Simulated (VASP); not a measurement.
# LiCuO2 (C2/m) in VASP: further runs

Runs on LiCuO2. Level: r2SCAN+U. Tasks: single point.

Everything below comes from runs of VASP 6.6.1. Logs are shortened: lines on timing, memory, paths and dates and some standing lists are left out, and cuts for length are marked.

## 1. The cell of the first run

Symmetry: C2/m, No. 12, monoclinic system. Conventional cell: a = 5.706 Å, b = 2.697 Å, c = 5.512 Å, α = 90.00°, β = 119.43°, γ = 90.00°. Within 2.4 Å of Cu (site symmetry 2/m) lie 4 O at 1.83 Å. Within 2.8 Å of Li (site symmetry 2/m) lie 6 O at 2.11 to 2.12 Å and 2 Li at 2.70 Å and 2 Cu at 2.76 Å. Within 2.5 Å of O (site symmetry m) lie 2 Cu at 1.83 Å and 3 Li at 2.11 to 2.12 Å and 1 O at 2.47 Å.

## 2. Single point, r2SCAN+U, collinear spin

POSCAR reads:

```
LiCuO2
1.0
    2.8529077800     -1.3485727400      0.0000000000
    2.8529077800      1.3485727400      0.0000000000
   -2.7086224800      0.0000000000      4.8004944600
Cu Li O
1 1 2
Direct
    0.0000000000      0.0000000000      0.0000000000
    0.0000000000      0.0000000000      0.5000000000
    0.4247229500      0.4247229500      0.7478558000
    0.5752770500      0.5752770500      0.2521442000
```

INCAR.step1 reads:

```
SYSTEM = LiCuO2
PREC = Accurate
ENCUT = 520
ISMEAR = 0
SIGMA = 0.05
LREAL = .FALSE.
LASPH = .TRUE.
NELM = 150
ISPIN = 2
MAGMOM = 2 0 0 0
LMAXMIX = 4
LDAU = .TRUE.
LDAUTYPE = 1
LDAUL = 2 -1 -1
LDAUU = 3 0 0
LDAUJ = 0.7 0 0
NBANDS = 25
GGA = PE
ALGO = Normal
EDIFF = 1E-4
LWAVE = .TRUE.
LCHARG = .FALSE.
```

INCAR.step2 reads:

```
SYSTEM = LiCuO2
PREC = Accurate
ENCUT = 520
EDIFF = 1E-7
ISMEAR = 0
SIGMA = 0.05
LREAL = .FALSE.
LASPH = .TRUE.
NELM = 150
ALGO = Normal
ISIF = 2
LWAVE = .FALSE.
LCHARG = .TRUE.
ISPIN = 2
MAGMOM = 2 0 0 0
LORBIT = 11
LMAXMIX = 4
LDAU = .TRUE.
LDAUTYPE = 1
LDAUL = 2 -1 -1
LDAUU = 3 0 0
LDAUJ = 0.7 0 0
LDAUPRINT = 1
METAGGA = R2SCAN
LMIXTAU = .TRUE.
LELF = .TRUE.
LVHAR = .TRUE.
NBANDS = 25
ISTART = 1
```

KPOINTS reads:

```
Automatic mesh
0
G
  8 8 4
  0 0 0
```

Potentials or basis: VASP PAW PBE potentials, release 64 (Cu, Li_sv, O).

Run with:

```bash
> cat potpaw_PBE.64/Cu/POTCAR potpaw_PBE.64/Li_sv/POTCAR potpaw_PBE.64/O/POTCAR > POTCAR
> cp INCAR.step1 INCAR
> mpirun -np 1 vasp_std > vasp.out
> cp INCAR.step2 INCAR
> mpirun -np 1 vasp_std > vasp.out
```

OUTCAR:

```text
SYSTEM = LiCuO2
   PREC = Accurate
   ENCUT = 520
   EDIFF = 1E-7
   ISMEAR = 0
   LREAL = .FALSE.
   LASPH = .TRUE.
   NELM = 150
   ISIF = 2
   ISPIN = 2
   LORBIT = 11
   METAGGA = R2SCAN
   ISTART = 1

 ion  position               nearest neighbor table
   1  0.000  0.000  0.000-   4 1.83   4 1.83   3 1.83   3 1.83
   2  0.000  0.000  0.500-   3 2.11   3 2.11   4 2.11   4 2.11   3 2.12   4 2.12
   3  0.425  0.425  0.748-   1 1.83   1 1.83   2 2.11   2 2.11   2 2.12
   4  0.575  0.575  0.252-   1 1.83   1 1.83   2 2.11   2 2.11   2 2.12

  LATTYP: Found a base centered monoclinic cell.
 ALAT       =     5.7058155600
 B/A-ratio  =     0.4727011330
 C/A-ratio  =     0.9660198253
 COS(beta)  =    -0.4914108149

  Lattice vectors:

 A1 = (   2.8529077800,  -1.3485727400,   0.0000000000)
 A2 = (   2.8529077800,   1.3485727400,   0.0000000000)
 A3 = (  -2.7086224800,   0.0000000000,   4.8004944600)

Analysis of symmetry for initial positions (statically):
=====================================================================
 Subroutine PRICEL returns:
 Original cell was already a primitive cell.

 Routine SETGRP: Setting up the symmetry group for a
 base centered monoclinic supercell.

 Subroutine GETGRP returns: Found  4 space group operations
 (whereof  4 operations were pure point group operations)
 out of a pool of  4 trial point group operations.

The static configuration has the point symmetry C_2h.

Analysis of symmetry for dynamics (positions and initial velocities):
=====================================================================
 Subroutine PRICEL returns:
 Original cell was already a primitive cell.

 Routine SETGRP: Setting up the symmetry group for a
 base centered monoclinic supercell.

 Subroutine GETGRP returns: Found  4 space group operations
 (whereof  4 operations were pure point group operations)
 out of a pool of  4 trial point group operations.

The dynamic configuration has the point symmetry C_2h.

Analysis of structural, dynamic, and magnetic symmetry:
=====================================================================
 Subroutine PRICEL returns:
 Original cell was already a primitive cell.

 Routine SETGRP: Setting up the symmetry group for a
 base centered monoclinic supercell.

 Subroutine GETGRP returns: Found  4 space group operations
 (whereof  4 operations were pure point group operations)
 out of a pool of  4 trial point group operations.

The overall configuration has the point symmetry C_2h.

 Subroutine INISYM returns: Found  4 space group operations
 (whereof  4 operations are pure point group operations),
 and found     1 'primitive' translations

----------------------------------------------------------------------------------------

                                     Primitive cell

  volume of cell :      36.9384

  direct lattice vectors                    reciprocal lattice vectors
     2.852907780 -1.348572740  0.000000000     0.175259784 -0.370762351  0.098888269
     2.852907780  1.348572740  0.000000000     0.175259784  0.370762351  0.098888269
    -2.708622480  0.000000000  4.800494460     0.000000000  0.000000000  0.208311875

  length of vectors
     3.155587304  3.155587304  5.511930950     0.421852584  0.421852584  0.208311875

  position of ions in fractional coordinates (direct lattice)
     0.000000000  0.000000000  0.000000000
     0.000000000  0.000000000  0.500000000
     0.424722950  0.424722950  0.747855800
     0.575277050  0.575277050  0.252144200
[... 78 lines left out ...]
   NELM   =    150;   NELMIN=  2; NELMDL=  0     # of ELM steps
   EDIFF  = 0.1E-06   stopping-criterion for ELM
   LREAL  =      F    real-space projection
   EDIFFG = 0.1E-05   stopping-criterion for IOM
   NSW    =      0    number of steps for IOM
   IBRION =     -1    ionic relax: 0-MD 1-quasi-New 2-CG
   NFREE  =      0    steps in history (QN), initial steepest desc. (CG)
   ISIF   =      2    stress and relaxation
   ISYM   =      2    0-nonsym 1-usesym 2-fastsym
   POTIM  = 0.5000    time-step for ionic-motion
   TEBEG  =    0.0;   TEEND  =   0.0 temperature during run
   PSTRESS=    0.0 pullay stress
   NELECT =      26.0000    total number of electrons
   NUPDOWN=      -1.0000    fix difference up-down
   EMIN   =  10.00;   EMAX   =-10.00  energy-range for DOS
   EFERMI =   0.00;   METHOD = LEGACY
   ISMEAR =     0;   SIGMA  =   0.05  broadening in eV -4-tet -1-fermi 0-gaus
   EFERMI_NEDOS =   21; number of points for ismear=-14 and -15
   IALGO  =     38    algorithm
   IMIX   =      4    mixing-type and parameters
     AMIX     =   0.40;   BMIX     =  1.00
     AMIX_MAG =   1.60;   BMIX_MAG =  1.00
  volume/ion in A,a.u.               =       9.23        62.32
  Fermi-wavevector in a.u.,A,eV,Ry     =   1.456263  2.751939 28.853915  2.120703
  Thomas-Fermi vector in A             =   2.573202
   LORBIT       =     11    0 simple, 1 ext, 2 COOP (PROOUT), +10 PAW based schemes
 LDA+U is selected, type is set to LDAUTYPE =  1
   angular momentum for each species LDAUL =     2   -1   -1
   U (eV)           for each species LDAUU =   3.0  0.0  0.0
   J (eV)           for each species LDAUJ =   0.7  0.0  0.0
   METAGGA = R2SCAN    functional components
   LHFCALC =     F    Hartree Fock is set to
   AEXX    =    0.0000 exact exchange contribution
   IVDW    =     0    specifies the selected vdW correction
   LEPSILON=     F    determine dielectric tensor
   LRPA    =     F    only Hartree local field effects (RPA)
 spin polarized calculation
 Gauss-broadening in eV      SIGMA  =   0.05
  energy-cutoff  :      520.00
  volume of cell :       36.94
 maximum number of plane-waves:      1008
   NGX = 11   NGY = 11   NGZ = 21

 number of electron      26.0000011 magnetization      -0.0000000

atom =   1  type =  1  l = 2

 onsite density matrix

spin component  1

  0.9641  0.0708  0.0000  0.0000  0.0000
  0.0708  0.6604  0.0000  0.0000  0.0000
  0.0000  0.0000  0.9818  0.0007  0.0128
  0.0000  0.0000  0.0007  0.9780 -0.0055
  0.0000  0.0000  0.0128 -0.0055  0.9672

spin component  2

  0.9641  0.0708  0.0000  0.0000  0.0000
  0.0708  0.6604  0.0000  0.0000  0.0000
  0.0000  0.0000  0.9818  0.0007  0.0128
  0.0000  0.0000  0.0007  0.9780 -0.0055
  0.0000  0.0000  0.0128 -0.0055  0.9672

 occupancies and eigenvectors

  o =  0.6447  v =  0.2165 -0.9763  0.0000  0.0000  0.0000  0.0000  0.0000  0.0000  0.0000  0.0000      0.0000  0.0000  0.0000  0.0000  0.0000  0.0000  0.0000  0.0000  0.0000  0.0000
  o =  0.6447  v =  0.0000  0.0000  0.0000  0.0000  0.0000  0.2165 -0.9763  0.0000  0.0000  0.0000      0.0000  0.0000  0.0000  0.0000  0.0000  0.0000  0.0000  0.0000  0.0000  0.0000
  o =  0.9584  v =  0.0000  0.0000  0.0000  0.0000  0.0000  0.0000  0.0000 -0.4699  0.2567  0.8446      0.0000  0.0000  0.0000  0.0000  0.0000  0.0000  0.0000  0.0000  0.0000  0.0000
  o =  0.9584  v =  0.0000  0.0000 -0.4699  0.2567  0.8446  0.0000  0.0000  0.0000  0.0000  0.0000      0.0000  0.0000  0.0000  0.0000  0.0000  0.0000  0.0000  0.0000  0.0000  0.0000
  o =  0.9789  v =  0.0000  0.0000  0.0000  0.0000  0.0000  0.0000  0.0000 -0.2982 -0.9467  0.1219      0.0000  0.0000  0.0000  0.0000  0.0000  0.0000  0.0000  0.0000  0.0000  0.0000
  o =  0.9789  v =  0.0000  0.0000 -0.2982 -0.9467  0.1219  0.0000  0.0000  0.0000  0.0000  0.0000      0.0000  0.0000  0.0000  0.0000  0.0000  0.0000  0.0000  0.0000  0.0000  0.0000
  o =  0.9798  v = -0.9763 -0.2165  0.0000  0.0000  0.0000  0.0000  0.0000  0.0000  0.0000  0.0000      0.0000  0.0000  0.0000  0.0000  0.0000  0.0000  0.0000  0.0000  0.0000  0.0000
  o =  0.9798  v =  0.0000  0.0000  0.0000  0.0000  0.0000 -0.9763 -0.2165  0.0000  0.0000  0.0000      0.0000  0.0000  0.0000  0.0000  0.0000  0.0000  0.0000  0.0000  0.0000  0.0000
  o =  0.9896  v =  0.0000  0.0000  0.0000  0.0000  0.0000  0.0000  0.0000 -0.8308  0.1946 -0.5214      0.0000  0.0000  0.0000  0.0000  0.0000  0.0000  0.0000  0.0000  0.0000  0.0000
  o =  0.9896  v =  0.0000  0.0000 -0.8308  0.1946 -0.5214  0.0000  0.0000  0.0000  0.0000  0.0000      0.0000  0.0000  0.0000  0.0000  0.0000  0.0000  0.0000  0.0000  0.0000  0.0000

 number of electron      26.0000011 magnetization       0.0000000

 Free energy of the ion-electron system (eV)
  ---------------------------------------------------
  ext. energy  EPLUGINS =         0.00000000
  ---------------------------------------------------
  free energy    TOTEN  =       -29.37701437 eV

  energy without entropy =      -29.37701437  energy(sigma->0) =      -29.37701437

 E-fermi :   2.9763     XC(G=0): -11.6930

 val. band max:        2.6798243112   @ k =   0.0000   0.0000   0.2500
 cond. band min:       3.5158946325   @ k =  -0.3750   0.3750   0.0000
 fundamental gap:      0.8360703213
 Fermi energy:         2.9762625262

 spin component 1

 k-point     1 :       0.0000    0.0000    0.0000
  band No.  band energies     occupation
      1     -41.7885      1.00000
      2     -16.6908      1.00000
      3     -15.2323      1.00000
      4      -4.0591      1.00000
      5      -2.6750      1.00000
      6      -1.2675      1.00000
[... 1337 lines left out ...]
     24      24.7207      0.00000
     25      27.1612      0.00000

 [... further k-points ...]
[... 5 lines left out ...]
  --------------------------------------------------------------------------------------
  -------------------------------------------------------------------------------------
  Total       -0.1153405     -0.2583404     -0.0841460      0.0000000      0.0000000     -0.0085203
  in kB       -5.0028119    -11.2053359     -3.6497741      0.0000000      0.0000000     -0.3695620
  external PRESSURE =      -6.6193073 kB  Pullay stress =       0.0000000 kB

 VOLUME and BASIS-vectors are now :
 -----------------------------------------------------------------------------
  energy-cutoff  :      520.00
  volume of cell :       36.94
      direct lattice vectors                 reciprocal lattice vectors
     2.852907780 -1.348572740  0.000000000     0.175259784 -0.370762351  0.098888269
     2.852907780  1.348572740  0.000000000     0.175259784  0.370762351  0.098888269
    -2.708622480  0.000000000  4.800494460     0.000000000  0.000000000  0.208311875

 POSITION                                       TOTAL-FORCE (eV/Angst)
 -----------------------------------------------------------------------------------
      0.00000      0.00000      0.00000         0.000000      0.000000      0.000000
     -1.35431      0.00000      2.40025         0.000000      0.000000      0.000000
      0.39773      0.00000      3.59008        -0.002005      0.000000      0.073193
      2.59946      0.00000      1.21042         0.002005      0.000000     -0.073193
 -----------------------------------------------------------------------------------
    total drift:                               -0.000000      0.000000      0.000000

  FREE ENERGIE OF THE ION-ELECTRON SYSTEM (eV)
  ---------------------------------------------------
  free  energy   TOTEN  =       -29.3770143672 eV

  energy  without entropy=      -29.3770143672  energy(sigma->0) =      -29.37701437

 total charge

# of ion       s       p       d       tot
------------------------------------------
    1        0.482   0.613   9.081  10.176
    2        2.012   0.015   0.000   2.028
    3        1.573   3.435   0.000   5.008
    4        1.573   3.435   0.000   5.008
--------------------------------------------------
tot          5.640   7.499   9.081  22.220

 magnetization (x)

# of ion       s       p       d       tot
------------------------------------------
    1       -0.000  -0.000  -0.000  -0.000
    2       -0.000  -0.000   0.000  -0.000
    3        0.000   0.000   0.000   0.000
    4        0.000   0.000   0.000   0.000
--------------------------------------------------
tot          0.000   0.000  -0.000   0.000
```

It took 11 min on 1 thread of AMD EPYC 9R45 (Zen 5), shared host; peak memory 0.22 GiB.

Results:

| Item | Value |
| --- | --- |
| Free energy | -29.3770 eV |
| Largest force | 0.073 eV/Å |
| Band gap on the k mesh | 0.84 eV (least direct gap 1.24 eV) |
| Net moment | 0.00 μB per cell |
| Valence electrons inside the program's atomic spheres | Cu 10.18; Li 2.03; O 5.01 |

Forces in eV/Å, atoms in the order of the input:
```
Cu   0.000  0.000  0.000
Li   0.000  0.000  0.000
O   -0.002  0.000  0.073
O    0.002  0.000 -0.073
```

Levels at points of the mesh, in eV from the valence-band top:
Spin up:
| k point | band 9 | band 10 | band 11 | band 12 | band 13 | band 14 | band 15 | band 16 | band 17 | band 18 |
| --- | --- | --- | --- | --- | --- | --- | --- | --- | --- | --- |
| (0.00, 0.00, 0.00) | -2.50 | -1.39 | -1.08 | -0.60 | -0.02 | 2.11 | 5.99 | 9.28 | 14.38 | 16.43 |
| (0.50, 0.00, 0.00) | -3.15 | -3.13 | -1.93 | -1.48 | -0.04 | 1.75 | 7.82 | 10.73 | 12.92 | 14.21 |
| (0.50, 0.50, 0.00) | -2.84 | -2.06 | -1.62 | -1.44 | -0.23 | 2.23 | 7.78 | 12.19 | 12.69 | 13.82 |
| (0.00, 0.00, 0.50) | -2.52 | -2.02 | -1.27 | -1.27 | -0.02 | 2.29 | 6.76 | 9.49 | 14.78 | 16.16 |
| (0.50, 0.00, 0.50) | -3.15 | -3.11 | -1.91 | -1.10 | -0.38 | 1.36 | 8.77 | 10.98 | 11.32 | 14.68 |
| (0.50, 0.50, 0.50) | -2.84 | -1.33 | -1.31 | -0.89 | -0.85 | 1.91 | 7.92 | 10.48 | 13.60 | 14.49 |
Spin down:
```tsv
k point	band 10	band 11	band 12	band 13	band 14	band 15	band 16	band 17
(0.00, 0.00, 0.00)	-1.39	-1.08	-0.60	-0.02	2.11	5.99	9.28	14.38
(0.50, 0.00, 0.00)	-3.13	-1.93	-1.48	-0.04	1.75	7.82	10.73	12.92
(0.50, 0.50, 0.00)	-2.06	-1.62	-1.44	-0.23	2.23	7.78	12.19	12.69
(0.00, 0.00, 0.50)	-2.02	-1.27	-1.27	-0.02	2.29	6.76	9.49	14.78
(0.50, 0.00, 0.50)	-3.11	-1.91	-1.10	-0.38	1.36	8.77	10.98	11.32
(0.50, 0.50, 0.50)	-1.33	-1.31	-0.89	-0.85	1.91	7.92	10.48	13.60
```

Eigenvalues of the final occupation matrices:
| site | spin | trace | eigenvalues |
| --- | --- | --- | --- |
| site 1 d | 1 | 4.55 | 0.64 0.96 0.98 0.98 0.99 |
| site 1 d | 2 | 4.55 | 0.64 0.96 0.98 0.98 0.99 |

Caveat: the cutoff is under 1.25 times the usual one of these potentials, so pressure, stress and relaxed cells hold a basis-set (Pulay) error; the PAW data sets were made with another functional, which shifts forces and pressure a little.

(Continued in part 2 of 2.)
